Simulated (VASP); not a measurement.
# AlInSb2 (Pmm2) in VASP: single point with PBEsol

Aim: the single point of AlInSb2 with PBEsol.

Everything below comes from runs of VASP 6.6.1. Logs are shortened: lines on timing, memory, paths and dates and some standing lists are left out, and cuts for length are marked.

## 1. The cell of the first run

It takes space group Pmm2 (No. 25, orthorhombic). Conventional cell: a = 4.478 Å, b = 4.478 Å, c = 6.331 Å, α = 90.00°, β = 90.00°, γ = 90.00°. Within 3.5 Å of Al (site symmetry mm2) lie 4 Sb at 2.62 to 2.75 Å. Within 3.7 Å of In (site symmetry mm2) lie 4 Sb at 2.80 Å. Sb (site symmetry mm2) has 2 Al at 2.62 Å and 2 In at 2.80 Å within 3.5 Å. Sb (site symmetry mm2) has 2 Al at 2.75 Å and 2 In at 2.80 Å within 3.6 Å.

## 2. Single point, PBEsol (atom 1 (Al) moved +0.113 Å along Cartesian [0 0 1])

The input, INCAR:

```
PREC = Accurate
ENCUT = 500
EDIFF = 1E-6
ISMEAR = 0
SIGMA = 0.05
LREAL = F
LASPH = T
NELM = 120
ALGO = Normal
ISIF = 2
LWAVE = F
LCHARG = F
GGA = PS
NBANDS = 21
GGA_COMPAT = F
```

The input, KPOINTS:

```
regular mesh
0
Gamma
  8 8 6
```

The input, POSCAR:

```
AlInSb2
1.0
    4.4775490543      0.0000000000      0.0000000000
    0.0000000000      4.4775490543      0.0000000000
    0.0000000000      0.0000000000      6.3307047615
Al In Sb
1 1 2
Direct
    0.0000000000      0.0000000000      0.0177705333
    0.5000000000      0.5000000000      0.5000000000
    0.0000000000      0.5000000000      0.2334933420
    0.5000000000      0.0000000000      0.7665066580
```

Potentials or basis: VASP PAW PBE potentials, release 64 (Al, In_d, Sb).

Started as:

```sh
cat potpaw_PBE.64/Al/POTCAR potpaw_PBE.64/In_d/POTCAR potpaw_PBE.64/Sb/POTCAR > POTCAR
mpirun -np 1 vasp_std > vasp.out
```

OUTCAR:

```text
PREC = Accurate
   ENCUT = 500
   EDIFF = 1E-6
   ISMEAR = 0
   LREAL = F
   LASPH = T
   NELM = 120
   ISIF = 2
   GGA = PS

 ion  position               nearest neighbor table
   1  0.000  0.000  0.018-   3 2.62   3 2.62   4 2.75   4 2.75
   2  0.500  0.500  0.500-   3 2.80   4 2.80   4 2.80   3 2.80
   3  0.000  0.500  0.233-   1 2.62   1 2.62   2 2.80   2 2.80
   4  0.500  0.000  0.767-   1 2.75   1 2.75   2 2.80   2 2.80

  LATTYP: Found a simple tetragonal cell.
 ALAT       =     4.4775490543
 C/A-ratio  =     1.4138772540

  Lattice vectors:

 A1 = (   4.4775490543,   0.0000000000,   0.0000000000)
 A2 = (   0.0000000000,   4.4775490543,   0.0000000000)
 A3 = (   0.0000000000,   0.0000000000,   6.3307047615)

Analysis of symmetry for initial positions (statically):
=====================================================================
 Subroutine PRICEL returns:
 Original cell was already a primitive cell.

 Routine SETGRP: Setting up the symmetry group for a
 simple tetragonal supercell.

 Subroutine GETGRP returns: Found  4 space group operations
 (whereof  4 operations were pure point group operations)
 out of a pool of 16 trial point group operations.

The static configuration has the point symmetry C_2v.

Analysis of symmetry for dynamics (positions and initial velocities):
=====================================================================
 Subroutine PRICEL returns:
 Original cell was already a primitive cell.

 Routine SETGRP: Setting up the symmetry group for a
 simple tetragonal supercell.

 Subroutine GETGRP returns: Found  4 space group operations
 (whereof  4 operations were pure point group operations)
 out of a pool of 16 trial point group operations.

The dynamic configuration has the point symmetry C_2v.

 Subroutine INISYM returns: Found  4 space group operations
 (whereof  4 operations are pure point group operations),
 and found     1 'primitive' translations

----------------------------------------------------------------------------------------

                                     Primitive cell

  volume of cell :     126.9208

  direct lattice vectors                    reciprocal lattice vectors
     4.477549054  0.000000000  0.000000000     0.223336470  0.000000000  0.000000000
     0.000000000  4.477549054  0.000000000     0.000000000  0.223336470  0.000000000
     0.000000000  0.000000000  6.330704761     0.000000000  0.000000000  0.157960296

  length of vectors
     4.477549054  4.477549054  6.330704761     0.223336470  0.223336470  0.157960296

  position of ions in fractional coordinates (direct lattice)
     0.000000000  0.000000000  0.017770533
     0.500000000  0.500000000  0.500000000
     0.000000000  0.500000000  0.233493342
     0.500000000  0.000000000  0.766506658

  ion indices of the primitive-cell ions
   primitive index   ion index
                 1           1
                 2           2
                 3           3
                 4           4

----------------------------------------------------------------------------------------

 KPOINTS: regular mesh

Automatic generation of k-mesh.
 Grid dimensions read from file:
 generate k-points for:    8    8    6

 Generating k-lattice:

  Cartesian coordinates                     Fractional coordinates (reciprocal lattice)
     0.027917059  0.000000000  0.000000000     0.125000000  0.000000000  0.000000000
     0.000000000  0.027917059  0.000000000     0.000000000  0.125000000  0.000000000
     0.000000000  0.000000000  0.026326716     0.000000000  0.000000000  0.166666667

  Length of vectors
     0.027917059  0.027917059  0.026326716

  Shift w.r.t. Gamma in fractional coordinates (k-lattice)
     0.000000000  0.000000000  0.000000000

 Subroutine IBZKPT returns following result:
 ===========================================

 Found    100 irreducible k-points:

 Following reciprocal coordinates:
            Coordinates               Weight
  0.000000  0.000000  0.000000      1.000000
  0.125000  0.000000  0.000000      2.000000
  0.000000  0.125000  0.000000      2.000000
  0.250000  0.000000  0.000000      2.000000
  0.000000  0.250000  0.000000      2.000000
  0.375000  0.000000  0.000000      2.000000
[... 16 lines left out ...]
  0.500000  0.375000  0.000000      2.000000
 -0.375000  0.500000  0.000000      2.000000
 [... further k-points ...]
   k-points           NKPTS =    100   k-points in BZ     NKDIM =    100   number of bands    NBANDS=     21
   number of dos      NEDOS =    301   number of ions     NIONS =      4
   total plane-waves  NPLWV =  62208
   dimension x,y,z NGX =    36 NGY =   36 NGZ =   48
   dimension x,y,z NGXF=    72 NGYF=   72 NGZF=   96
   ions per type =               1   1   2
   NGX,Y,Z   is equivalent  to a cutoff of  13.37, 13.37, 12.60 a.u.
   NGXF,Y,Z  is equivalent  to a cutoff of  26.73, 26.73, 25.21 a.u.
 SYSTEM =  unknown system
   PREC   = accura    normal or accurate (medium, high low for compatibility)
   ISTART =      0    job   : 0-new  1-cont  2-samecut
   ICHARG =      2    charge: 1-file 2-atom 10-const
   ISPIN  =      1    spin polarized calculation?
   LNONCOLLINEAR =      F non collinear calculations
   LSORBIT =      F    spin-orbit coupling
   LASPH  =      T    aspherical Exc in radial PAW
   ENCUT  =  500.0 eV  36.75 Ry    6.06 a.u.   8.16  8.16 11.54*2*pi/ulx,y,z
   NELM   =    120;   NELMIN=  2; NELMDL= -5     # of ELM steps
   EDIFF  = 0.1E-05   stopping-criterion for ELM
   LREAL  =      F    real-space projection
   EDIFFG = 0.1E-04   stopping-criterion for IOM
   NSW    =      0    number of steps for IOM
   IBRION =     -1    ionic relax: 0-MD 1-quasi-New 2-CG
   NFREE  =      0    steps in history (QN), initial steepest desc. (CG)
   ISIF   =      2    stress and relaxation
   ISYM   =      2    0-nonsym 1-usesym 2-fastsym
   POTIM  = 0.5000    time-step for ionic-motion
   TEBEG  =    0.0;   TEEND  =   0.0 temperature during run
   PSTRESS=    0.0 pullay stress
   NELECT =      26.0000    total number of electrons
   NUPDOWN=      -1.0000    fix difference up-down
   EMIN   =  10.00;   EMAX   =-10.00  energy-range for DOS
   EFERMI =   0.00;   METHOD = LEGACY
   ISMEAR =     0;   SIGMA  =   0.05  broadening in eV -4-tet -1-fermi 0-gaus
   EFERMI_NEDOS =   21; number of points for ismear=-14 and -15
   IALGO  =     38    algorithm
   IMIX   =      4    mixing-type and parameters
     AMIX     =   0.40;   BMIX     =  1.00
     AMIX_MAG =   1.60;   BMIX_MAG =  1.00
  volume/ion in A,a.u.               =      31.73       214.13
  Fermi-wavevector in a.u.,A,eV,Ry     =   0.965062  1.823702 12.671702  0.931344
  Thomas-Fermi vector in A             =   2.094746
   LORBIT       =      0    0 simple, 1 ext, 2 COOP (PROOUT), +10 PAW based schemes
   GGA     = PS    functional components
   LHFCALC =     F    Hartree Fock is set to
   AEXX    =    0.0000 exact exchange contribution
   IVDW    =     0    specifies the selected vdW correction
   LEPSILON=     F    determine dielectric tensor
   LRPA    =     F    only Hartree local field effects (RPA)
 non-spin polarized calculation
 Gauss-broadening in eV      SIGMA  =   0.05
  energy-cutoff  :      500.00
  volume of cell :      126.92
 maximum number of plane-waves:      3250
 NGX is ok and might be reduce to    36
   NGX = 17   NGY = 17   NGZ = 23

 number of electron      26.0000008 magnetization

 Free energy of the ion-electron system (eV)
  ---------------------------------------------------
  ext. energy  EPLUGINS =         0.00000000
  ---------------------------------------------------
  free energy    TOTEN  =       -16.48476953 eV

  energy without entropy =      -16.48476953  energy(sigma->0) =      -16.48476953

 E-fermi :   5.0840     XC(G=0):  -8.8084

 val. band max:        4.8984797319   @ k =   0.0000   0.0000   0.0000
 cond. band min:       5.2711959371   @ k =   0.0000   0.0000   0.0000
 fundamental gap:      0.3727162052
 Fermi energy:         5.0840146556

 k-point     1 :       0.0000    0.0000    0.0000
  band No.  band energies     occupation
      1      -9.6797      2.00000
      2      -9.6152      2.00000
      3      -9.6120      2.00000
      4      -9.5583      2.00000
      5      -9.5482      2.00000
      6      -5.9566      2.00000
[... 13 lines left out ...]
     20      10.6599      0.00000
     21      12.3804      0.00000

 k-point     2 :       0.1250    0.0000    0.0000
  band No.  band energies     occupation
      1      -9.6765      2.00000
      2      -9.6200      2.00000
      3      -9.6117      2.00000
      4      -9.5572      2.00000
      5      -9.5495      2.00000
      6      -5.8626      2.00000
[... 13 lines left out ...]
     20      11.1878      0.00000
     21      11.6947      0.00000

 k-point     3 :       0.0000    0.1250    0.0000
  band No.  band energies     occupation
      1      -9.6762      2.00000
      2      -9.6169      2.00000
      3      -9.6149      2.00000
      4      -9.5571      2.00000
      5      -9.5495      2.00000
      6      -5.8620      2.00000
[... 13 lines left out ...]
     20      11.2064      0.00000
     21      11.4768      0.00000

 k-point     4 :       0.2500    0.0000    0.0000
  band No.  band energies     occupation
      1      -9.6703      2.00000
      2      -9.6302      2.00000
      3      -9.6109      2.00000
      4      -9.5543      2.00000
      5      -9.5528      2.00000
      6      -5.5913      2.00000
[... 13 lines left out ...]
     20      10.9683      0.00000
     21      11.2094      0.00000

 k-point     5 :       0.0000    0.2500    0.0000
  band No.  band energies     occupation
      1      -9.6685      2.00000
      2      -9.6280      2.00000
      3      -9.6142      2.00000
      4      -9.5540      2.00000
      5      -9.5527      2.00000
      6      -5.5892      2.00000
[... 13 lines left out ...]
     20      10.6584      0.00000
     21      11.2257      0.00000

 k-point     6 :       0.3750    0.0000    0.0000
  band No.  band energies     occupation
      1      -9.6684      2.00000
      2      -9.6364      2.00000
      3      -9.6102      2.00000
      4      -9.5560      2.00000
      5      -9.5510      2.00000
      6      -5.1807      2.00000
[... 13 lines left out ...]
     20      10.2629      0.00000
     21      10.4245      0.00000

 k-point     7 :       0.0000    0.3750    0.0000
  band No.  band energies     occupation
      1      -9.6633      2.00000
      2      -9.6369      2.00000
      3      -9.6135      2.00000
      4      -9.5560      2.00000
      5      -9.5504      2.00000
      6      -5.1804      2.00000
[... 13 lines left out ...]
     20       9.9853      0.00000
     21      10.6478      0.00000
[... 291 lines left out ...]
      1      -9.6673      2.00000
      2      -9.6450      2.00000
      3      -9.6010      2.00000
      4      -9.5631      2.00000
      5      -9.5479      2.00000
      6      -4.5102      2.00000
[... 13 lines left out ...]
     20      11.7406      0.00000
     21      11.8489      0.00000

 k-point    21 :      -0.2500    0.5000    0.0000
  band No.  band energies     occupation
      1      -9.6608      2.00000
      2      -9.6498      2.00000
      3      -9.6020      2.00000
      4      -9.5631      2.00000
      5      -9.5473      2.00000
      6      -4.5410      2.00000
[... 13 lines left out ...]
     20      11.6388      0.00000
     21      11.9103      0.00000

 k-point    22 :       0.3750    0.3750    0.0000
  band No.  band energies     occupation
      1      -9.6623      2.00000
      2      -9.6541      2.00000
      3      -9.5951      2.00000
      4      -9.5655      2.00000
      5      -9.5470      2.00000
      6      -4.5040      2.00000
[... 13 lines left out ...]
     20      11.9309      0.00000
     21      12.1892      0.00000

 k-point    23 :       0.5000    0.3750    0.0000
  band No.  band energies     occupation
      1      -9.6657      2.00000
      2      -9.6546      2.00000
      3      -9.5910      2.00000
      4      -9.5671      2.00000
      5      -9.5462      2.00000
      6      -4.2638      2.00000
[... 13 lines left out ...]
     20      12.5492      0.00000
     21      12.7351      0.00000

 k-point    24 :      -0.3750    0.5000    0.0000
  band No.  band energies     occupation
      1      -9.6604      2.00000
      2      -9.6594      2.00000
      3      -9.5913      2.00000
      4      -9.5671      2.00000
      5      -9.5460      2.00000
      6      -4.2743      2.00000
[... 13 lines left out ...]
     20      12.5432      0.00000
     21      12.7367      0.00000

 [... further k-points ...]
[... 5 lines left out ...]
  --------------------------------------------------------------------------------------
  -------------------------------------------------------------------------------------
  Total       -0.5737486      1.0656767      0.0638591      0.0000000      0.0000000      0.0000000
  in kB       -7.2426823     13.4525092      0.8061213      0.0000000      0.0000000      0.0000000
  external PRESSURE =       2.3386494 kB  Pullay stress =       0.0000000 kB

 VOLUME and BASIS-vectors are now :
 -----------------------------------------------------------------------------
  energy-cutoff  :      500.00
  volume of cell :      126.92
      direct lattice vectors                 reciprocal lattice vectors
     4.477549054  0.000000000  0.000000000     0.223336470  0.000000000  0.000000000
     0.000000000  4.477549054  0.000000000     0.000000000  0.223336470  0.000000000
     0.000000000  0.000000000  6.330704761     0.000000000  0.000000000  0.157960296

 POSITION                                       TOTAL-FORCE (eV/Angst)
 -----------------------------------------------------------------------------------
      0.00000      0.00000      0.11250         0.000000      0.000000     -0.973400
      2.23877      2.23877      3.16535         0.000000      0.000000      0.163343
      0.00000      2.23877      1.47818         0.000000      0.000000      0.441032
      2.23877      0.00000      4.85253         0.000000      0.000000      0.369025
 -----------------------------------------------------------------------------------
    total drift:                                0.000000      0.000000      0.000070

  FREE ENERGIE OF THE ION-ELECTRON SYSTEM (eV)
  ---------------------------------------------------
  free  energy   TOTEN  =       -16.4847695263 eV

  energy  without entropy=      -16.4847695262  energy(sigma->0) =      -16.48476953
```

Run time: 4.1 min. Hardware: 1 thread of Intel Xeon 8259CL, shared host; peak memory 0.43 GiB.

Results:

```
Free energy            : -16.4848 eV
Pressure               : 0.2 GPa
Largest force          : 0.973 eV/Å
Band gap on the k mesh : 0.37 eV
```

Forces in eV/Å, atoms in the order of the input:
```
Al   0.000  0.000 -0.973
In   0.000  0.000  0.163
Sb   0.000  0.000  0.441
Sb   0.000  0.000  0.369
```

Caveat: the cell differs from its parent crystal (atom 1 (Al) moved +0.113 Å along Cartesian [0 0 1]); the PAW data sets were made with another functional, which shifts forces and pressure a little; spin-orbit coupling is left out, which moves the levels of the heavy elements. A k mesh can miss the band edges.
